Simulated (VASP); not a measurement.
# Lattice of In2Bi across functionals and dispersion corrections, part 2 of 3

Aim: relax In2Bi at several levels and hold each cell against experiment. LASPH is on for some levels and off for others; the table marks which. The start is a cell from a database of measured crystal structures.

VASP 6.6.1, plane waves and PAW; the level of theory is named at each step.

Still holding for the runs below: The k-mesh is coarse for a metal.

So far. Step 2 (Relaxation with LDA): It ends with forces that vanish by symmetry and a pressure of -0.02 GPa. The volume lies -4.5 % from that of the database's start, which holds the thermal and zero-point expansion of its experiment. LDA is known to overbind. The conventional cell has a = 5.310 and c = 6.642 Å.

## (3) Relaxation with PBEsol

This step: PBEsol; plane waves and PAW (In_d, Bi_d) (VASP 6.6.1).

PBEsol restores the gradient expansion of exchange and is tuned for the cells of solids.

Contents of INCAR:

```
SYSTEM = In2Bi
PREC = Accurate
ENCUT = 520
EDIFF = 1E-06
NELM = 100
ISMEAR = -1
SIGMA = 0.05
LREAL = .FALSE.
ALGO = Normal
GGA = PS
NBANDS = 50
LORBIT = 11
LWAVE = .FALSE.
LCHARG = .FALSE.
KPAR = 4
IBRION = 2
NSW = 60
ISIF = 3
EDIFFG = -0.01
```

Contents of POSCAR:

```
In2Bi
1.0
    5.4760000000      0.0000000000      0.0000000000
   -2.7380000000      4.7423551111      0.0000000000
    0.0000000000      0.0000000000      6.5400000000
In Bi
4 2
Direct
    0.0000000000      0.0000000000      0.0000000000
    0.0000000000      0.0000000000      0.5000000000
    0.3333333333      0.6666666667      0.7500000000
    0.6666666667      0.3333333333      0.2500000000
    0.3333333333      0.6666666667      0.2500000000
    0.6666666667      0.3333333333      0.7500000000
```

Contents of KPOINTS:

```
Automatic mesh
0
Gamma
5 5 4
0 0 0
```

PAW data sets: In_d and Bi_d (PBE family, release 64).

The run is started by

```bash
$ mpirun -np 4 vasp_std
```

Log:

```text
[banner, memory and clock lines left out]
running    4 mpi-ranks, on    1 nodes
 distrk:  each k-point on    1 cores,    4 groups
 distr:  one band on    1 cores,    1 groups

 POSCAR found type information on POSCAR InBi
 POSCAR found :  2 types and       6 ions
 [... a notice as in an earlier step ...]

 LDA part: xc-table for (Slater+PW92), standard interpolation
 POSCAR, INCAR and KPOINTS ok, starting setup
 FFT: planning ... GRIDC
 FFT: planning ... GRID_SOFT
 FFT: planning ... GRID
 WAVECAR not read
 entering main loop
       N       E                     dE             d eps       ncg     rms          rms(c)
DAV:   1     0.937075989670E+03    0.93708E+03   -0.39652E+04  1500   0.219E+03
DAV:   2     0.106074644326E+03   -0.83100E+03   -0.81633E+03  1500   0.578E+02
DAV:   3    -0.133817795995E+02   -0.11946E+03   -0.11669E+03  1646   0.234E+02
DAV:   4    -0.203410324848E+02   -0.69593E+01   -0.68958E+01  1722   0.593E+01
DAV:   5    -0.207008413982E+02   -0.35981E+00   -0.35958E+00  2392   0.118E+01    0.456E+00
DAV:   6    -0.205405757441E+02    0.16027E+00   -0.43221E-01  1944   0.643E+00    0.194E+00
DAV:   7    -0.205148980937E+02    0.25678E-01   -0.11825E-01  1952   0.288E+00    0.565E-01
DAV:   8    -0.205122203178E+02    0.26778E-02   -0.99836E-03  1972   0.116E+00    0.127E-01
DAV:   9    -0.205122263354E+02   -0.60176E-05   -0.15886E-03  1872   0.499E-01    0.503E-02
DAV:  10    -0.205122207308E+02    0.56046E-05   -0.37567E-04  2126   0.164E-01    0.338E-02
DAV:  11    -0.205122197211E+02    0.10097E-05   -0.28920E-05  1828   0.367E-02    0.224E-02
DAV:  12    -0.205122181140E+02    0.16071E-05   -0.13133E-05  1922   0.338E-02    0.392E-03
DAV:  13    -0.205122179810E+02    0.13291E-06   -0.18891E-06  1098   0.118E-02
   1 F= -.20512218E+02 E0= -.20499884E+02  d E =-.205122E+02
 curvature:   0.00 expect dE= 0.000E+00 dE for cont linesearch  0.000E+00
 trial: gam= 0.00000 g(F)=  0.176E-45 g(S)=  0.119E+00 ort = 0.000E+00 (trialstep = 0.100E+01)
 search vector abs. value=  0.119E+00
 bond charge predicted
       N       E                     dE             d eps       ncg     rms          rms(c)
DAV:   1    -0.215435955311E+02   -0.10314E+01   -0.30092E+01  1814   0.436E+01    0.529E+00
DAV:   2    -0.208480100453E+02    0.69559E+00   -0.19604E+00  1798   0.147E+01    0.267E+00
DAV:   3    -0.205946932615E+02    0.25332E+00   -0.49824E-01  2016   0.672E+00    0.728E-01
DAV:   4    -0.205885254726E+02    0.61678E-02   -0.79099E-02  1804   0.199E+00    0.350E-01
DAV:   5    -0.205884929403E+02    0.32532E-04   -0.83936E-03  2084   0.638E-01    0.181E-01
DAV:   6    -0.205885497509E+02   -0.56811E-04   -0.95292E-04  1832   0.261E-01    0.893E-02
DAV:   7    -0.205885471803E+02    0.25706E-05   -0.55485E-05  2138   0.437E-02    0.373E-02
DAV:   8    -0.205885400575E+02    0.71227E-05   -0.82369E-06  1608   0.284E-02    0.780E-03
DAV:   9    -0.205885393331E+02    0.72438E-06   -0.18108E-06   956   0.106E-02
   2 F= -.20588539E+02 E0= -.20580771E+02  d E =-.763214E-01
[...]
3 F= -.20591089E+02 E0= -.20583727E+02  d E =-.788715E-01
[...]
4 F= -.20591083E+02 E0= -.20583759E+02  d E =-.788655E-01
 curvature:  -0.51 expect dE=-0.376E-02 dE for cont linesearch -0.483E-05
 trial: gam= 0.07094 g(F)=  0.108E-46 g(S)=  0.740E-02 ort =-0.107E-02 (trialstep = 0.104E+01)
 search vector abs. value=  0.785E-02
 bond charge predicted
       N       E                     dE             d eps       ncg     rms          rms(c)
DAV:   1    -0.207342774111E+02   -0.14319E+00   -0.40374E+00  1856   0.215E+01    0.210E+00
DAV:   2    -0.206185316501E+02    0.11575E+00   -0.28856E-01  1836   0.618E+00    0.847E-01
DAV:   3    -0.205955140430E+02    0.23018E-01   -0.81756E-02  2082   0.302E+00    0.310E-01
DAV:   4    -0.205948275780E+02    0.68646E-03   -0.53964E-03  1654   0.650E-01    0.115E-01
DAV:   5    -0.205946721420E+02    0.15544E-03   -0.76972E-04  1996   0.301E-01    0.485E-02
DAV:   6    -0.205946832392E+02   -0.11097E-04   -0.12517E-04  1780   0.113E-01    0.266E-02
DAV:   7    -0.205946804005E+02    0.28386E-05   -0.22694E-05  1874   0.383E-02    0.916E-03
DAV:   8    -0.205946793186E+02    0.10820E-05   -0.34668E-06  1276   0.206E-02    0.276E-03
DAV:   9    -0.205946796589E+02   -0.34031E-06   -0.41364E-07   816   0.748E-03
   5 F= -.20594680E+02 E0= -.20587511E+02  d E =-.359618E-02
 trial-energy change:   -0.003596  1 .order   -0.003615   -0.007645    0.000415
 step:   0.9895(harm=  0.9902)  dis= 0.00000  next Energy=   -20.594690 (dE=-0.361E-02)
 reached required accuracy - stopping structural energy minimisation
```

Elapsed: 82 s, on 4 MPI ranks of AMD EPYC 9R45, shared host; peak memory 1.3 GiB.

From OUTCAR (step 3):

```text
 Found     15 irreducible k-points:

   NELECT =      82.0000    total number of electrons

 E-fermi :   7.4783

 k-point     1 :       0.0000    0.0000    0.0000
  band No.  band energies     occupation
    ...
     39       5.7466      2.00000
     40       5.7466      2.00000
     41       7.1232      1.99835
     42       7.2422      1.98237
     43       7.2422      1.98237
     44       7.6397      0.07616
     45       7.9330      0.00022
     46       9.5483      0.00000
     47       9.5483      0.00000
     48      10.0314      0.00000
    ...

 k-point     2 :       0.2000    0.0000    0.0000
  band No.  band energies     occupation
    ...
     38       5.8124      2.00000
     39       6.2048      2.00000
     40       6.2653      2.00000
     41       6.7888      2.00000
     42       6.8400      1.99999
     43       7.7805      0.00473
     44       7.8966      0.00047
     45       9.2133      0.00000
     46       9.2307      0.00000
     47      10.5973      0.00000
    ...

  Total        0.0161440      0.0161440     -0.0591455      0.0000000     -0.0000000      0.0000000
  in kB        0.1547451      0.1547451     -0.5669270      0.0000000     -0.0000000      0.0000000
  external PRESSURE =      -0.0858122 kB  Pullay stress =       0.0000000 kB

  energy-cutoff  :      520.00
  volume of cell :      167.15
      direct lattice vectors                 reciprocal lattice vectors
     5.359448837  0.000000000  0.000000000     0.186586351  0.107725680  0.000000000
    -2.679724418  4.641418843 -0.000000000    -0.000000000  0.215451360  0.000000000
    -0.000000000 -0.000000000  6.719455982    -0.000000000  0.000000000  0.148821572

 POSITION                                       TOTAL-FORCE (eV/Angst)
 -----------------------------------------------------------------------------------
     -2.67972      4.64142      6.71946         0.000000     -0.000000      0.000000
     -2.67972      4.64142      3.35973         0.000000      0.000000      0.000000
     -0.00000      3.09428      5.03959         0.000000     -0.000000      0.000000
      2.67972      1.54714      1.67986         0.000000      0.000000     -0.000000
     -0.00000      3.09428      1.67986         0.000000     -0.000000      0.000000
      2.67972      1.54714      5.03959        -0.000000      0.000000     -0.000000
 -----------------------------------------------------------------------------------
    total drift:                               -0.000000     -0.000000     -0.000000

  FREE ENERGIE OF THE ION-ELECTRON SYSTEM (eV)
  ---------------------------------------------------
  free  energy   TOTEN  =       -20.5946796589 eV

  energy  without entropy=      -20.5803416868  energy(sigma->0) =      -20.58751067

 total charge
# of ion       s       p       d       tot
------------------------------------------
    1        1.048   0.394   9.851  11.293
    2        1.048   0.394   9.851  11.293
    3        0.987   0.508   9.856  11.351
    4        0.987   0.508   9.856  11.351
    5        1.517   1.380   9.916  12.813
    6        1.517   1.380   9.916  12.813
--------------------------------------------------
tot          7.104   4.563  59.247  70.915

[... 9 parts as in an earlier step ...]

[... 5 further parts left out ...]
```

The PAW data sets were made with PBE, which is usual practice but a small mismatch for other functionals.

Relaxation path:

| step | energy less that of the first step (eV) | largest force (eV/Å) | pressure (GPa) | volume (Å³) |
| --- | --- | --- | --- | --- |
| 1 | 0.0000 | 0.0000 | -0.85 | 169.84 |
| 2 | -0.0763 | 0.0000 | 0.22 | 166.10 |
| 3 | -0.0789 | 0.0000 | 0.47 | 165.36 |
| 4 | -0.0789 | 0.0000 | 0.50 | 165.27 |
| 5 | -0.0825 | 0.0000 | -0.01 | 167.15 |

| conventional cell, symmetrised | before | after | change |
| --- | --- | --- | --- |
| a (Å) | 5.476 | 5.359 | -2.1 % |
| b (Å) | 5.476 | 5.359 | -2.1 % |
| c (Å) | 6.540 | 6.719 | +2.7 % |
| volume (Å³/atom) | 28.31 | 27.86 | -1.6 % |

Final coordinates:

```
In Bi
1.0
     5.35945    0.00000    0.00000
    -2.67972    4.64142    0.00000
     0.00000    0.00000    6.71946
In Bi
4 2
Cartesian
  0.0000 0.0000 0.0000
  0.0000 0.0000 3.3597
  0.0000 3.0943 5.0396
  2.6797 1.5471 1.6799
  0.0000 3.0943 1.6799
  2.6797 1.5471 5.0396
```

This step gave:

| Item | Value |
| --- | --- |
| free energy (TOTEN) | -20.59 eV |
| energy at zero smearing | -20.59 eV |
| Fermi energy | 7.478 eV |
| pressure | -0.008581 GPa |
| SCF cycles over all ionic steps | 43 |

It ends at 27.86 Å³/atom, -1.6 % from the start, with -0.01 GPa left. The conventional cell has a = 5.359 and c = 6.719 Å.

## (4) Relaxation with r2SCAN

This step: r2SCAN; plane waves and PAW (In_d, Bi_d) (VASP 6.6.1).

r2SCAN adds the kinetic-energy density, costs more than a GGA and is run with LASPH.

INCAR: that of step 3 with these lines changed.

```diff
@@ -9,3 +9,4 @@
 ALGO = Normal
-GGA = PS
+METAGGA = R2SCAN
+LASPH = .TRUE.
 NBANDS = 50
```

POSCAR is that of step 3.

KPOINTS is that of step 3.

The run is started by

```bash
$ mpirun -np 4 vasp_std
```

Log:

```text
[banner, memory and clock lines left out]
running    4 mpi-ranks, on    1 nodes
[...]
[... a notice as in an earlier step ...]

 LDA part: xc-table for (None), standard interpolation
 POSCAR, INCAR and KPOINTS ok, starting setup
[...]
entering main loop
       N       E                     dE             d eps       ncg     rms          rms(c)
DAV:   1     0.763713586471E+03    0.76371E+03   -0.40694E+04  1500   0.225E+03
DAV:   2    -0.915582648108E+02   -0.85527E+03   -0.84047E+03  1500   0.593E+02
DAV:   3    -0.216147969009E+03   -0.12459E+03   -0.12179E+03  1650   0.242E+02
DAV:   4    -0.223567644794E+03   -0.74197E+01   -0.73571E+01  1734   0.618E+01
[...]
DAV:  12    -0.207105799974E+03    0.17130E-03   -0.78960E-04  1884   0.281E-01    0.104E-01
DAV:  13    -0.207105807100E+03   -0.71264E-05   -0.51279E-05  1694   0.584E-02    0.997E-02
DAV:  14    -0.207105806429E+03    0.67194E-06   -0.28754E-06  1362   0.140E-02
   1 F= -.20710581E+03 E0= -.20709420E+03  d E =-.207106E+03
[... from here on, the cycles between the ionic steps are left out ...]
   2 F= -.20717802E+03 E0= -.20717038E+03  d E =-.722138E-01
   3 F= -.20718405E+03 E0= -.20717681E+03  d E =-.782450E-01
   4 F= -.20718660E+03 E0= -.20717962E+03  d E =-.255114E-02
   5 F= -.20718673E+03 E0= -.20717970E+03  d E =-.267808E-02
[...]
reached required accuracy - stopping structural energy minimisation
```

The job ended after 5.9 min (4 MPI ranks; peak memory 1.4 GiB; 24 min of CPU time).

OUTCAR, selected parts (step 4):

```text
  Total        0.0000119      0.0000119     -0.0549919     -0.0000000      0.0000000      0.0000000
  in kB        0.0001094      0.0001094     -0.5064713     -0.0000000      0.0000000      0.0000000
  external PRESSURE =      -0.1687509 kB  Pullay stress =       0.0000000 kB

 POSITION                                       TOTAL-FORCE (eV/Angst)
 -----------------------------------------------------------------------------------
      0.00000     -0.00000      6.81712        -0.000000     -0.000000     -0.000000
      0.00000     -0.00000      3.40856        -0.000000     -0.000000     -0.000000
     -0.00000      3.13401      5.11284         0.000000     -0.000000     -0.000000
      2.71413      1.56701      1.70428        -0.000000      0.000000     -0.000000
     -0.00000      3.13401      1.70428         0.000000      0.000000      0.000000
      2.71413      1.56701      5.11284        -0.000000     -0.000000      0.000000
 -----------------------------------------------------------------------------------
    total drift:                               -0.000000     -0.000000     -0.000000

  FREE ENERGIE OF THE ION-ELECTRON SYSTEM (eV)
  ---------------------------------------------------
  free  energy   TOTEN  =      -207.1867295445 eV

  energy  without entropy=     -207.1726792992  energy(sigma->0) =     -207.17970442

[... 2 parts as in an earlier step ...]

[... 2 further parts left out ...]
[key lines of the parts left out:]
E-fermi :   7.1965
```

Relaxation path:

| step | energy less that of the first step (eV) | largest force (eV/Å) | pressure (GPa) | volume (Å³) |
| --- | --- | --- | --- | --- |
| 1 | 0.0000 | 0.0000 | 0.93 | 169.84 |
| 2 | -0.0722 | 0.0000 | -0.10 | 173.85 |
| 3 | -0.0782 | 0.0000 | -0.40 | 175.43 |
| 4 | -0.0808 | 0.0000 | 0.07 | 173.64 |
| 5 | -0.0809 | 0.0000 | -0.02 | 173.96 |

| conventional cell, symmetrised | before | after | change |
| --- | --- | --- | --- |
| a (Å) | 5.476 | 5.428 | -0.9 % |
| b (Å) | 5.476 | 5.428 | -0.9 % |
| c (Å) | 6.540 | 6.817 | +4.2 % |
| volume (Å³/atom) | 28.31 | 28.99 | +2.4 % |

The relaxed structure:

```xyz
6
Lattice="5.4283 0.0000 0.0000 -2.7141 4.7010 0.0000 0.0000 0.0000 6.8171" Properties=species:S:1:pos:R:3 pbc="T T T"
In    0.0000    0.0000    0.0000
In    0.0000    0.0000    3.4086
In    0.0000    3.1340    5.1128
In    2.7141    1.5670    1.7043
Bi    0.0000    3.1340    1.7043
Bi    2.7141    1.5670    5.1128
```

It ends at 28.99 Å³/atom, +2.4 % from the start, with -0.02 GPa left. The conventional cell has a = 5.428 and c = 6.817 Å.

## (5) Relaxation with r2SCAN + rVV10

This step: r2SCAN with rVV10; plane waves and PAW (In_d, Bi_d) (VASP 6.6.1).

LUSE_VDW switches on a nonlocal correlation term for dispersion.

INCAR: that of step 4 with these lines changed.

```diff
@@ -10,2 +10,6 @@
 METAGGA = R2SCAN
+LUSE_VDW = .TRUE.
+IVDW_NL = 2
+BPARAM = 11.95
+CPARAM = 0.0093
 LASPH = .TRUE.
```

POSCAR is that of step 4.

KPOINTS is that of step 4.

The run is started by

```bash
$ mpirun -np 4 vasp_std
```

Log:

```text
[banner, memory and clock lines left out]
running    4 mpi-ranks, on    1 nodes
[...]
|                                                                             |
|               ----> ADVICE to this user running VASP <----                  |
|                                                                             |
|     You have switched on vdW-DFT.                                           |
|     This routine was written and supplied by Jiri Klimes. We recommend      |
|     that you carefully read and cite the following publications:            |
|       J. Klimes, D.R. Bowler, A. Michelides                                 |
|          J. Phys.: Cond Matt. 22 022201 (2010)                              |
|       J. Klimes, D.R. Bowler, A. Michelides                                 |
|          Phys. Rev. B. 83, 195131 (2011)                                    |
|     and references therein.                                                 |
|                                                                             |

[...]
Total rVV10 correction in eV:      2.1824862    89.0755779
Total rVV10 correction in eV:      2.1824862    89.0755779
Total rVV10 correction in eV:      2.1824862    89.0755779
Total rVV10 correction in eV:      2.1824862    89.0755779
DAV:  15    -0.204922519004E+03   -0.67186E-06   -0.27356E-06  1146   0.149E-02
Total rVV10 correction in eV:      2.1822234    89.0755779
Total rVV10 correction in eV:      2.1822234    89.0755779
Total rVV10 correction in eV:      2.1822234    89.0755779
Total rVV10 correction in eV:      2.1822234    89.0755779
Total rVV10 correction in eV:      2.1823852    89.0755779
Total rVV10 correction in eV:      2.1823852    89.0755779
Total rVV10 correction in eV:      2.1823852    89.0755779
Total rVV10 correction in eV:      2.1823852    89.0755779
   1 F= -.20492252E+03 E0= -.20491086E+03  d E =-.204923E+03
[... from here on, the cycles between the ionic steps are left out ...]
   2 F= -.20498402E+03 E0= -.20497669E+03  d E =-.615034E-01
   3 F= -.20498883E+03 E0= -.20498202E+03  d E =-.663153E-01
   4 F= -.20498885E+03 E0= -.20498206E+03  d E =-.663317E-01
   5 F= -.20499098E+03 E0= -.20498417E+03  d E =-.212514E-02
   6 F= -.20499115E+03 E0= -.20498435E+03  d E =-.229487E-02
[...]
reached required accuracy - stopping structural energy minimisation
```

Run time: 14 min. Hardware: 4 MPI ranks; peak memory 2.6 GiB.

From OUTCAR (step 5):

```text
  Total        0.0192769      0.0192769     -0.0111641      0.0000000     -0.0000000      0.0000000
  in kB        0.1812748      0.1812748     -0.1049844      0.0000000     -0.0000000      0.0000000
  external PRESSURE =       0.0858551 kB  Pullay stress =       0.0000000 kB

 POSITION                                       TOTAL-FORCE (eV/Angst)
 -----------------------------------------------------------------------------------
      0.00000      0.00000      0.00000        -0.000000     -0.000000      0.000000
      0.00000     -0.00000      3.37763        -0.000000     -0.000000      0.000000
     -0.00000      3.11572      5.06644        -0.000000     -0.000000      0.000000
      2.69829      1.55786      1.68881         0.000000      0.000000      0.000000
     -0.00000      3.11572      1.68881        -0.000000      0.000000     -0.000000
      2.69829      1.55786      5.06644         0.000000      0.000000      0.000000
 -----------------------------------------------------------------------------------
    total drift:                               -0.000000     -0.000000     -0.000000

  FREE ENERGIE OF THE ION-ELECTRON SYSTEM (eV)
  ---------------------------------------------------
  free  energy   TOTEN  =      -204.9911456141 eV

  energy  without entropy=     -204.9775486289  energy(sigma->0) =     -204.98434712

[... 2 parts as in an earlier step ...]

[... 2 further parts left out ...]
[key lines of the parts left out:]
E-fermi :   7.4143
```

Step by step:

| step | energy less that of the first step (eV) | largest force (eV/Å) | pressure (GPa) | volume (Å³) |
| --- | --- | --- | --- | --- |
| 1 | 0.0000 | 0.0000 | -0.16 | 169.84 |
| 2 | -0.0615 | 0.0000 | 0.28 | 169.07 |
| 3 | -0.0663 | 0.0000 | 0.44 | 168.79 |
| 4 | -0.0663 | 0.0000 | 0.46 | 168.76 |
| 5 | -0.0685 | 0.0000 | -0.11 | 170.85 |
| 6 | -0.0686 | 0.0000 | 0.01 | 170.38 |

| conventional cell, symmetrised | before | after | change |
| --- | --- | --- | --- |
| a (Å) | 5.476 | 5.397 | -1.5 % |
| b (Å) | 5.476 | 5.397 | -1.5 % |
| c (Å) | 6.540 | 6.755 | +3.3 % |
| volume (Å³/atom) | 28.31 | 28.40 | +0.3 % |

The relaxed structure:

```cif
data_structure
_symmetry_space_group_name_H-M 'P 1'
_symmetry_Int_Tables_number 1
_cell_length_a 5.3966
_cell_length_b 5.3966
_cell_length_c 6.7553
_cell_angle_alpha 90.000
_cell_angle_beta 90.000
_cell_angle_gamma 120.000
_cell_volume 170.38
loop_
_atom_site_label
_atom_site_type_symbol
_atom_site_fract_x
_atom_site_fract_y
_atom_site_fract_z
_atom_site_occupancy
In1 In 0.00000 0.00000 0.00000 1
In2 In 0.00000 0.00000 0.50000 1
In3 In 0.33333 0.66667 0.75000 1
In4 In 0.66667 0.33333 0.25000 1
Bi5 Bi 0.33333 0.66667 0.25000 1
Bi6 Bi 0.66667 0.33333 0.75000 1
```

It ends at 28.40 Å³/atom, +0.3 % from the start, with 0.01 GPa left. The conventional cell has a = 5.397 and c = 6.755 Å. Against plain r2SCAN, the dispersion term moves a by -0.6 % and c by -0.9 %.

(Part 2 of 3 ends here.)

[Lines on the potential files, build, host, timing and source positions are cut from VASP's logs without a mark.]

[Logs are printed without paths, hosts, clocks, repeated set-up lines and the standing remarks that a program may print on its own settings, such as how far it seeks lower states.]

[Hosts, paths, dates, database ids (printed as entryN), source tags and the programs' standing remarks are cut or masked in the printed files.]

[A measured line is paired with the nearest computed mode of its activity, which favours agreement.]

[In band tables of VASP the shares of atoms and orbitals are scaled to a sum of 1 inside the atoms' spheres.]
